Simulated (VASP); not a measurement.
# ZrPbO3 (P4/mmm) in VASP: notebook, part 2 of 2

VASP 6.6.1. The steps go on from the part before.

### Step 4. Single point, PBEsol

Input file INCAR:

```
PREC = Accurate
ENCUT = 520
EDIFF = 1E-6
ISMEAR = 0
SIGMA = 0.05
LREAL = False
LASPH = True
NELM = 60
ALGO = Normal
ISIF = 2
LWAVE = False
LCHARG = True
GGA = PS
LELF = True
LVHAR = True
NBANDS = 30
```

Input file KPOINTS:

```
Automatic mesh
0
Gamma
  8 8 8
```

Input file POSCAR:

```
ZrPbO3
1.0
    3.6177475324      0.0000000000      0.0000000000
    0.0000000000      3.6177475324      0.0000000000
    0.0000000000      0.0000000000      5.4266212986
Zr Pb O
1 1 3
Direct
    0.0000000000      0.0000000000      0.0000000000
    0.5000000000      0.5000000000      0.5000000000
    0.5000000000      0.0000000000      0.0000000000
    0.0000000000      0.0000000000      0.5000000000
    0.0000000000      0.5000000000      0.0000000000
```

Potentials or basis: VASP PAW PBE potentials, release 64 (Zr_sv, Pb_d, O).

Command:

```
cat potpaw_PBE.64/Zr_sv/POTCAR potpaw_PBE.64/Pb_d/POTCAR potpaw_PBE.64/O/POTCAR > POTCAR
mpirun -np 1 vasp_std > vasp.out
```

OUTCAR:

```text
PREC = Accurate
   ENCUT = 520
   EDIFF = 1E-6
   ISMEAR = 0
   LREAL = False
   LASPH = True
   NELM = 60
   ISIF = 2
   GGA = PS

 ion  position               nearest neighbor table
   1  0.000  0.000  0.000-   3 1.81   5 1.81   5 1.81   3 1.81   4 2.71   4 2.71   2 3.73   2 3.73
                             2 3.73   2 3.73   2 3.73   2 3.73   2 3.73   2 3.73
   2  0.500  0.500  0.500-   4 2.56   4 2.56   4 2.56   4 2.56   1 3.73   1 3.73   1 3.73   1 3.73
                             1 3.73   1 3.73   1 3.73   1 3.73
   3  0.500  0.000  0.000-   1 1.81   1 1.81
   4  0.000  0.000  0.500-   2 2.56   2 2.56   2 2.56   2 2.56   1 2.71   1 2.71
   5  0.000  0.500  0.000-   1 1.81   1 1.81

  LATTYP: Found a simple tetragonal cell.
 ALAT       =     3.6177475324
 C/A-ratio  =     1.5000000000

  Lattice vectors:

 A1 = (   3.6177475324,   0.0000000000,   0.0000000000)
 A2 = (   0.0000000000,   3.6177475324,   0.0000000000)
 A3 = (   0.0000000000,   0.0000000000,   5.4266212986)

Analysis of symmetry for initial positions (statically):
=====================================================================
 Subroutine PRICEL returns:
 Original cell was already a primitive cell.

 Routine SETGRP: Setting up the symmetry group for a
 simple tetragonal supercell.

 Subroutine GETGRP returns: Found 16 space group operations
 (whereof 16 operations were pure point group operations)
 out of a pool of 16 trial point group operations.

The static configuration has the point symmetry D_4h.

Analysis of symmetry for dynamics (positions and initial velocities):
=====================================================================
 Subroutine PRICEL returns:
 Original cell was already a primitive cell.

 Routine SETGRP: Setting up the symmetry group for a
 simple tetragonal supercell.

 Subroutine GETGRP returns: Found 16 space group operations
 (whereof 16 operations were pure point group operations)
 out of a pool of 16 trial point group operations.

The dynamic configuration has the point symmetry D_4h.

 Subroutine INISYM returns: Found 16 space group operations
 (whereof 16 operations are pure point group operations),
 and found     1 'primitive' translations

----------------------------------------------------------------------------------------

                                     Primitive cell

  volume of cell :      71.0241

  direct lattice vectors                    reciprocal lattice vectors
     3.617747532  0.000000000  0.000000000     0.276415087  0.000000000  0.000000000
     0.000000000  3.617747532  0.000000000     0.000000000  0.276415087  0.000000000
     0.000000000  0.000000000  5.426621299     0.000000000  0.000000000  0.184276725

  length of vectors
     3.617747532  3.617747532  5.426621299     0.276415087  0.276415087  0.184276725

  position of ions in fractional coordinates (direct lattice)
     0.000000000  0.000000000  0.000000000
     0.500000000  0.500000000  0.500000000
     0.500000000  0.000000000  0.000000000
     0.000000000  0.000000000  0.500000000
     0.000000000  0.500000000  0.000000000

[... 31 lines left out ...]

 Found     75 irreducible k-points:

 Following reciprocal coordinates:
            Coordinates               Weight
  0.000000  0.000000  0.000000      1.000000
  0.125000  0.000000  0.000000      4.000000
  0.250000  0.000000  0.000000      4.000000
  0.375000  0.000000  0.000000      4.000000
  0.500000  0.000000  0.000000      2.000000
  0.125000  0.125000  0.000000      4.000000
[... 16 lines left out ...]
  0.375000  0.125000  0.125000     16.000000
  0.500000  0.125000  0.125000      8.000000
 [... further k-points ...]
   k-points           NKPTS =     75   k-points in BZ     NKDIM =     75   number of bands    NBANDS=     30
   number of dos      NEDOS =    301   number of ions     NIONS =      5
   total plane-waves  NPLWV =  31360
   dimension x,y,z NGX =    28 NGY =   28 NGZ =   40
   dimension x,y,z NGXF=    56 NGYF=   56 NGZF=   80
   ions per type =               1   1   3
   NGX,Y,Z   is equivalent  to a cutoff of  12.87, 12.87, 12.25 a.u.
   NGXF,Y,Z  is equivalent  to a cutoff of  25.73, 25.73, 24.51 a.u.
 SYSTEM =  unknown system
   PREC   = accura    normal or accurate (medium, high low for compatibility)
   ISTART =      0    job   : 0-new  1-cont  2-samecut
   ICHARG =      2    charge: 1-file 2-atom 10-const
   ISPIN  =      1    spin polarized calculation?
   LNONCOLLINEAR =      F non collinear calculations
   LSORBIT =      F    spin-orbit coupling
   LASPH  =      T    aspherical Exc in radial PAW
   ENCUT  =  520.0 eV  38.22 Ry    6.18 a.u.   6.73  6.73 10.09*2*pi/ulx,y,z
   NELM   =     60;   NELMIN=  2; NELMDL= -5     # of ELM steps
   EDIFF  = 0.1E-05   stopping-criterion for ELM
   LREAL  =      F    real-space projection
   EDIFFG = 0.1E-04   stopping-criterion for IOM
   NSW    =      0    number of steps for IOM
   IBRION =     -1    ionic relax: 0-MD 1-quasi-New 2-CG
   NFREE  =      0    steps in history (QN), initial steepest desc. (CG)
   ISIF   =      2    stress and relaxation
   ISYM   =      2    0-nonsym 1-usesym 2-fastsym
   POTIM  = 0.5000    time-step for ionic-motion
   TEBEG  =    0.0;   TEEND  =   0.0 temperature during run
   PSTRESS=    0.0 pullay stress
   NELECT =      44.0000    total number of electrons
   NUPDOWN=      -1.0000    fix difference up-down
   EMIN   =  10.00;   EMAX   =-10.00  energy-range for DOS
   EFERMI =   0.00;   METHOD = LEGACY
   ISMEAR =     0;   SIGMA  =   0.05  broadening in eV -4-tet -1-fermi 0-gaus
   EFERMI_NEDOS =   21; number of points for ismear=-14 and -15
   IALGO  =     38    algorithm
   IMIX   =      4    mixing-type and parameters
     AMIX     =   0.40;   BMIX     =  1.00
     AMIX_MAG =   1.60;   BMIX_MAG =  1.00
  volume/ion in A,a.u.               =      14.20        95.86
  Fermi-wavevector in a.u.,A,eV,Ry     =   1.395587  2.637278 26.499581  1.947664
  Thomas-Fermi vector in A             =   2.519025
   LORBIT       =      0    0 simple, 1 ext, 2 COOP (PROOUT), +10 PAW based schemes
   GGA     = PS    functional components
   LHFCALC =     F    Hartree Fock is set to
   AEXX    =    0.0000 exact exchange contribution
   IVDW    =     0    specifies the selected vdW correction
   LEPSILON=     F    determine dielectric tensor
   LRPA    =     F    only Hartree local field effects (RPA)
 non-spin polarized calculation
 Gauss-broadening in eV      SIGMA  =   0.05
  energy-cutoff  :      520.00
  volume of cell :       71.02
 maximum number of plane-waves:      1948
 NGX is ok and might be reduce to    28
   NGX = 13   NGY = 13   NGZ = 21

 number of electron      44.0000008 magnetization

 Free energy of the ion-electron system (eV)
  ---------------------------------------------------
  ext. energy  EPLUGINS =         0.00000000
  ---------------------------------------------------
  free energy    TOTEN  =       -36.13030260 eV

  energy without entropy =      -36.13016057  energy(sigma->0) =      -36.13023159

 E-fermi :   6.9238     XC(G=0): -11.1246

 val. band max:        6.8260926561   @ k =   0.0000   0.0000   0.0000
 cond. band min:       6.9683971083   @ k =   0.5000   0.0000   0.0000
 fundamental gap:      0.1423044522
 Fermi energy:         6.9238347928

 k-point     1 :       0.0000    0.0000    0.0000
  band No.  band energies     occupation
      1     -40.4263      2.00000
      2     -19.2750      2.00000
      3     -19.2750      2.00000
      4     -18.6784      2.00000
      5     -11.5579      2.00000
      6     -11.5317      2.00000
[... 781 lines left out ...]
     29      14.4359      0.00000
     30      16.4231      0.00000

 [... further k-points ...]

------------------------ aborting loop because EDIFF is reached ----------------------------------------

  FORCE on cell =-STRESS in cart. coord.  units (eV):
  Direction    XX          YY          ZZ          XY          YZ          ZX
  --------------------------------------------------------------------------------------
  -------------------------------------------------------------------------------------
  Total       31.3871343     31.3871343     -6.7824442      0.0000000     -0.0000000     -0.0000000
  in kB      708.0374376    708.0374376   -152.9997719      0.0000000     -0.0000000     -0.0000000
  external PRESSURE =     421.0250344 kB  Pullay stress =       0.0000000 kB

 VOLUME and BASIS-vectors are now :
 -----------------------------------------------------------------------------
  energy-cutoff  :      520.00
  volume of cell :       71.02
      direct lattice vectors                 reciprocal lattice vectors
     3.617747532  0.000000000  0.000000000     0.276415087  0.000000000  0.000000000
     0.000000000  3.617747532  0.000000000     0.000000000  0.276415087  0.000000000
     0.000000000  0.000000000  5.426621299     0.000000000  0.000000000  0.184276725

 POSITION                                       TOTAL-FORCE (eV/Angst)
 -----------------------------------------------------------------------------------
      0.00000      0.00000      0.00000         0.000000      0.000000      0.000000
      1.80887      1.80887      2.71331         0.000000      0.000000      0.000000
      1.80887      0.00000      0.00000         0.000000      0.000000      0.000000
      0.00000      0.00000      2.71331         0.000000      0.000000      0.000000
      0.00000      1.80887      0.00000         0.000000      0.000000      0.000000
 -----------------------------------------------------------------------------------
    total drift:                                0.000000      0.000000     -0.000000

  FREE ENERGIE OF THE ION-ELECTRON SYSTEM (eV)
  ---------------------------------------------------
  free  energy   TOTEN  =       -36.1303025997 eV

  energy  without entropy=      -36.1301605746  energy(sigma->0) =      -36.13023159
```

OSZICAR:

```text
N       E                     dE             d eps       ncg     rms          rms(c)
DAV:   1     0.545906362793E+03    0.54591E+03   -0.23109E+04  4512   0.170E+03
DAV:   2     0.191756251895E+02   -0.52673E+03   -0.49408E+03  4964   0.478E+02
DAV:   3    -0.414452711183E+02   -0.60621E+02   -0.59019E+02  5700   0.168E+02
DAV:   4    -0.447473374299E+02   -0.33021E+01   -0.32898E+01  7180   0.352E+01
DAV:   5    -0.448305078135E+02   -0.83170E-01   -0.83135E-01  5870   0.460E+00    0.538E+01
DAV:   6    -0.364772659471E+02    0.83532E+01   -0.35312E+01  5722   0.416E+01    0.227E+01
DAV:   7    -0.363340586880E+02    0.14321E+00   -0.52956E+00  5988   0.149E+01    0.138E+01
DAV:   8    -0.361402369402E+02    0.19382E+00   -0.97002E-01  6684   0.777E+00    0.390E+00
DAV:   9    -0.361302726278E+02    0.99643E-02   -0.13896E-01  6198   0.279E+00    0.608E-01
DAV:  10    -0.361304521075E+02   -0.17948E-03   -0.21329E-02  6654   0.122E+00    0.259E-01
DAV:  11    -0.361302493425E+02    0.20276E-03   -0.22845E-03  5636   0.374E-01    0.136E-01
DAV:  12    -0.361303050928E+02   -0.55750E-04   -0.39991E-04  5730   0.155E-01    0.718E-02
DAV:  13    -0.361303023233E+02    0.27695E-05   -0.59742E-05  6594   0.594E-02    0.838E-03
DAV:  14    -0.361303025997E+02   -0.27640E-06   -0.86674E-06  6658   0.323E-02
   1 F= -.36130303E+02 E0= -.36130232E+02  d E =-.142025E-03
```

It took 3.6 min on 1 thread of Oxide Virtual Turin-like, shared host; peak memory 0.25 GiB.

What came out:

- Free energy: -36.1303 eV
- Pressure: 42.1 GPa
- Band gap on the k mesh: 0.14 eV

Stress tensor (GPa, compression positive):
```
 70.80   0.00   0.00
  0.00  70.80   0.00
  0.00   0.00 -15.30
```

Caveat: the stress differs along the axes, from -15 to 71 GPa; the PAW data sets were made with another functional, which shifts forces and pressure a little; spin-orbit coupling is left out, which moves the levels of the heavy elements. A k mesh can miss the band edges.

### Step 5. The runs side by side

| cell | gap on the mesh (eV) | pressure (GPa) |
| --- | --- | --- |
| a = 4.258, b = 4.258, c = 3.917 Å, 5 atoms | 1.78 | 2.2 |
| a = 4.012, b = 4.012, c = 4.413 Å, 5 atoms | 1.95 | 2.7 |
| a = 3.618, b = 3.618, c = 5.427 Å, 5 atoms | 0.14 | 42.1 |

Alike in all rows: task single point; level PBEsol; potentials or basis VASP PAW PBE potentials, release 64 (Zr_sv, Pb_d, O); no spin polarisation; k mesh 8 × 8 × 8; cutoff (eV) 520; smearing gaussian 0.05 eV.

Caveats: the PAW data sets were made with another functional, which shifts forces and pressure a little; spin-orbit coupling is left out, which moves the levels of the heavy elements; the stress differs along the axes, from -6 to 18 GPa (at least some runs); the stress differs along the axes, from -11 to 9 GPa (at least some runs); the stress differs along the axes, from -15 to 71 GPa (at least some runs).

Total energies depend on the potentials used, so only differences within one code and one set of settings carry meaning.
